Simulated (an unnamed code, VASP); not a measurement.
# Ga2SeS in two plane-wave programs, part 2 of 2

One calculation is typed for both programs; each brings its own data sets. How far apart do they land? Of the first pair: The structure shown is the start of the unnamed-code relaxation below; VASP solves that cell, so the two are compared at the walk's first step.

VASP 6.6.1 and the unnamed code.

So far: The starting structure; the unnamed code: relaxation, PBE; VASP: single point, PBE, start cell, pair 1.

**3. VASP: single point, PBE, start cell, pair 1 (continued)**

Level of this step: PBE; plane waves and PAW (Se, Ga_d, S) (VASP).

Numbers of over 12 decimals in the logs are rounded to 6 here.

From OUTCAR (step 3):

```text
ion  position               nearest neighbor table
   1  0.667  0.667  0.244-   2 2.40   2 2.40   2 2.40
   2  0.000  0.000  0.278-   3 2.37   1 2.40   1 2.40   1 2.40
   3  0.000  0.000  0.350-   2 2.37   4 2.40   4 2.40   4 2.40
   4  0.667  0.667  0.384-   3 2.40   3 2.40   3 2.40

  LATTYP: Found a hexagonal cell.
 ALAT       =     3.6689084052
 C/A-ratio  =     9.0013282843

 Subroutine GETGRP returns: Found  6 space group operations
 (whereof  6 operations were pure point group operations)

The static configuration has the point symmetry C_3v.

 Found     10 irreducible k-points:

   k-points           NKPTS =     10   k-points in BZ     NKDIM =     10   number of bands    NBANDS=     25

   dimension x,y,z NGX =    24 NGY =   24 NGZ =  216
   dimension x,y,z NGXF=    48 NGYF=   48 NGZF=  432

   ENCUT  =  400.0 eV  29.40 Ry    5.42 a.u.   5.98  5.98 53.86*2*pi/ulx,y,z

   NELECT =      38.0000    total number of electrons

 k-points in reciprocal lattice and weights: Automatic mesh
   0.00000000  0.00000000  0.00000000       0.016
   0.12500000  0.00000000  0.00000000       0.094
   0.25000000  0.00000000  0.00000000       0.094
   0.37500000  0.00000000  0.00000000       0.094
   0.50000000  0.00000000  0.00000000       0.047
   0.25000000  0.12500000  0.00000000       0.094
   0.37500000  0.12500000  0.00000000       0.188
   0.50000000  0.12500000  0.00000000       0.188
   0.50000000  0.25000000  0.00000000       0.094
  -0.37500000  0.25000000  0.00000000       0.094

 dipolmoment           0.000000      0.000000      0.044151 electrons x Angstroem

 average (electrostatic) potential at core
       1 -61.6553       2 -73.7056       3 -73.4760       4 -94.6135

 E-fermi :  -2.6977

 k-point     1 :       0.0000    0.0000    0.0000
  band No.  band energies     occupation
    ...
     15      -4.6255      2.00000
     16      -4.6255      2.00000
     17      -4.4474      2.00000
     18      -4.4474      2.00000
     19      -3.9889      2.00000
     20      -1.5058      0.00000
     21      -0.5333      0.00000
     22       1.0915      0.00000
     23       1.0915      0.00000
     24       1.3791      0.00000
    ...

 k-point     2 :       0.1250    0.0000    0.0000
  band No.  band energies     occupation
    ...
     15      -5.6753      2.00000
     16      -5.4082      2.00000
     17      -4.8621      2.00000
     18      -4.6896      2.00000
     19      -3.8897      2.00000
     20      -0.7055      0.00000
     21      -0.0511      0.00000
     22       0.7958      0.00000
     23       1.3808      0.00000
     24       1.5815      0.00000
    ...

 k-point     3 :       0.2500    0.0000    0.0000
  band No.  band energies     occupation
    ...
     15      -7.0293      2.00000
     16      -6.0564      2.00000
     17      -5.3803      2.00000
     18      -5.1469      2.00000
     19      -4.0445      2.00000
     20      -0.9737      0.00000
     21      -0.4374      0.00000
     22       1.4126      0.00000
     23       1.7137      0.00000
     24       1.7371      0.00000
    ...

  Total        1.5792866      1.5792862      2.4759164     -0.0000002      0.0000000     -0.0000000
  in kB        6.5723941      6.5723925     10.3038289     -0.0000010      0.0000000     -0.0000000
  external PRESSURE =       7.8162052 kB  Pullay stress =       0.0000000 kB

  energy-cutoff  :      400.00
  volume of cell :      384.99
      direct lattice vectors                 reciprocal lattice vectors
     3.668909000  0.000000000  0.000000000     0.272560590 -0.157362907  0.000000000
     1.834454000  3.177368000  0.000000000     0.000000000  0.314725899  0.000000000
     0.000000000  0.000000000 33.025049000     0.000000000  0.000000000  0.030280046

 POSITION                                       TOTAL-FORCE (eV/Angst)
 -----------------------------------------------------------------------------------
      3.66891      2.11825      8.06617         0.000000      0.000000     -1.085823
      0.00000      0.00000      9.18803        -0.000000     -0.000000      0.303811
      0.00000      0.00000     11.55585        -0.000000     -0.000000      1.207467
      3.66891      2.11825     12.67870         0.000000     -0.000000     -0.425455
 -----------------------------------------------------------------------------------
    total drift:                               -0.000233     -0.000507     -0.000235

  FREE ENERGIE OF THE ION-ELECTRON SYSTEM (eV)
  ---------------------------------------------------
  free  energy   TOTEN  =       -15.7433706936 eV

  energy  without entropy=      -15.7433706935  energy(sigma->0) =      -15.74337069

 vacuum level on the upper side and lower side of the slab         2.478         1.792

 total charge
# of ion       s       p       d       tot
------------------------------------------
    1        1.464   2.410   0.037   3.911
    2        0.900   0.829  10.011  11.740
    3        0.882   0.735  10.003  11.620
    4        1.350   2.343   0.000   3.693
--------------------------------------------------
tot          4.596   6.317  20.051  30.964

[... 3 further parts left out ...]
```

**4. Comparison**

Known differences besides the potentials themselves: the unnamed code cuts the interaction across the vacuum, VASP repeats the sheet with a dipole correction (LDIPOL); the data sets hold 48 valence electrons in the unnamed code (on its default PAW (the set named soft_2) files) and 38 in VASP; the cutoff is 420 eV in the unnamed code and 400 eV in VASP. Total energies have different zeros and are not compared.

Forces (eV/Å; atoms numbered as in POSCAR):

| atom | unnamed code x, y, z | VASP x, y, z |
| --- | --- | --- |
| Se1 | 0.000, 0.000, -1.054 | 0.000, 0.000, -1.086 |
| Ga2 | 0.000, 0.000, 0.278 | 0.000, 0.000, 0.304 |
| Ga3 | 0.000, 0.000, 1.213 | 0.000, 0.000, 1.207 |
| S4 | 0.000, 0.000, -0.436 | 0.000, 0.000, -0.425 |

The forces differ by 12 meV/Å r.m.s., which is 2.5 % of the r.m.s. force of 0.492 eV/Å (both taken over all components). Where the cell holds vacuum, a pressure given here is an average over it and none of the material.

**5. The unnamed code: relaxation, PBE**

This run makes the geometry at which the two programs are then compared.

The structure compared here is the end of the unnamed-code relaxation.

This is the run of step 2 again, met here at its other cell.

**6. VASP: single point, PBE, relaxed cell, pair 2**

The same cell, functional, mesh and smearing now go to VASP, with its own data sets.

INCAR

```
SYSTEM = Ga2SeS
PREC = Accurate
ENCUT = 400
EDIFF = 1E-06
NELM = 120
ISMEAR = -1
SIGMA = 0.05
LREAL = .FALSE.
ALGO = Normal
GGA = PE
NBANDS = 25
LORBIT = 11
LWAVE = .FALSE.
LCHARG = .FALSE.
ISIF = 2
LDIPOL = .TRUE.
IDIPOL = 3
DIPOL = 0.5 0.5 0.314
LVHAR = .TRUE.
LASPH = .TRUE.
GGA_COMPAT = .FALSE.
EFERMI = MIDGAP
NELMDL = -8
KPAR = 2
```

POSCAR

```
Ga2SeS
1.0
    3.7216038207     -0.0000000029      0.0000000000
    1.8608019129      3.2230034501      0.0000000000
    0.0000000000      0.0000000000     33.0250492031
Se Ga S
1 2 1
Direct
    0.6666666667      0.6666666667      0.2412400878
    0.0000000000      0.0000000000      0.2779666081
    0.0000000000      0.0000000000      0.3527744631
    0.6666666667      0.6666666667      0.3842999654
```

KPOINTS

```
Automatic mesh
0
Gamma
8 8 1
0 0 0
```

The projector-augmented-wave data sets are Se, Ga_d and S (PBE family, release 64).

The run is started by

```sh
$ mpirun -np 2 vasp_std
```

The log of the run:

```text
[... set-up lines as in an earlier step ...]
 entering main loop
       N       E                     dE             d eps       ncg     rms          rms(c)
DAV:   1     0.227657167416E+03    0.22766E+03   -0.14645E+04   596   0.108E+03
DAV:   2     0.127804626801E+02   -0.21488E+03   -0.21142E+03   638   0.249E+02
DAV:   3    -0.152904290585E+02   -0.28071E+02   -0.27869E+02   721   0.941E+01
DAV:   4    -0.162521174103E+02   -0.96169E+00   -0.95989E+00   720   0.201E+01
[...]
DAV:  24    -0.158707691919E+02   -0.23291E-05   -0.69507E-08   454   0.165E-03    0.174E-04
DAV:  25    -0.158707703814E+02   -0.11895E-05   -0.25661E-08   400   0.205E-03    0.877E-05
DAV:  26    -0.158707712798E+02   -0.89833E-06   -0.18167E-08   396   0.818E-04
   1 F= -.15870771E+02 E0= -.15870771E+02  d E =-.342851E-09
```

From OUTCAR (step 6):

```text
  Total       -0.0503320     -0.0503320     -0.0800108     -0.0000000      0.0000000     -0.0000000
  in kB       -0.2035733     -0.2035733     -0.3236122     -0.0000000      0.0000000     -0.0000000
  external PRESSURE =      -0.2435862 kB  Pullay stress =       0.0000000 kB

 POSITION                                       TOTAL-FORCE (eV/Angst)
 -----------------------------------------------------------------------------------
      3.72160      2.14867      7.96697        -0.000000     -0.000000     -0.025556
      0.00000      0.00000      9.17986        -0.000000      0.000000      0.027407
      0.00000      0.00000     11.65039         0.000000     -0.000000     -0.013446
      3.72160      2.14867     12.69153        -0.000000      0.000000      0.011596
 -----------------------------------------------------------------------------------
    total drift:                               -0.000001     -0.000001     -0.001356

  FREE ENERGIE OF THE ION-ELECTRON SYSTEM (eV)
  ---------------------------------------------------
  free  energy   TOTEN  =       -15.8707712798 eV

  energy  without entropy=      -15.8707712794  energy(sigma->0) =      -15.87077128

[... 1 part as in an earlier step ...]

[... 2 further parts left out ...]
[key lines of the parts left out:]
E-fermi :  -2.8590
```

**7. Side by side**

What differs besides the data sets and the points named for the pairs above, as far as they apply: the data sets hold 48 valence electrons in the unnamed code (on its default PAW (the set named soft_2) files) and 38 in VASP. Total energies have different zeros and are not compared.

Compared:

| quantity | unnamed code | VASP | difference |
| --- | --- | --- | --- |
| gap on the k mesh (eV) | 2.028 | 2.023 | +0.004 |

The largest component of a force difference here is 27 meV/Å. A gap on the mesh is an upper bound, since the band edges may lie between its points. Where the cell holds vacuum, a pressure given here is an average over it and none of the material.

**8. Summary of results**

| Item | Value |
| --- | --- |
| r.m.s. force difference (single point, PBE, start cell, pair 1) | 2.5 % of the r.m.s. force |
| difference in gap on the k mesh (single point, PBE, relaxed cell, pair 2) | 0.0043 eV |
| r.m.s. force difference (single point, PBE, relaxed cell, pair 2) | 12 meV/Å |

What this shows: The r.m.s. force difference is 12 meV/Å (single point, PBE, relaxed cell, pair 2), at about the 12 meV/Å picked in this series as the mark of a large difference. The data sets hold unlike numbers of valence electrons (48 in the unnamed code and 38 in VASP), so part of the differences may come from the potentials. Such differences can come from data sets, numerical settings and the points named under the comparisons, not from the functional's error against experiment.

[Lines on the potential files, build, host, timing and source positions are cut from VASP's logs without a mark.]

[Logs are printed without paths, hosts, clocks, repeated set-up lines and the standing remarks that a program may print on its own settings, such as how far it seeks lower states.]

[Hosts, paths, dates, database ids (printed as entryN), source tags and the programs' standing remarks are cut or masked in the printed files.]

[VASP runs that did not converge can be left out without a line of their own.]
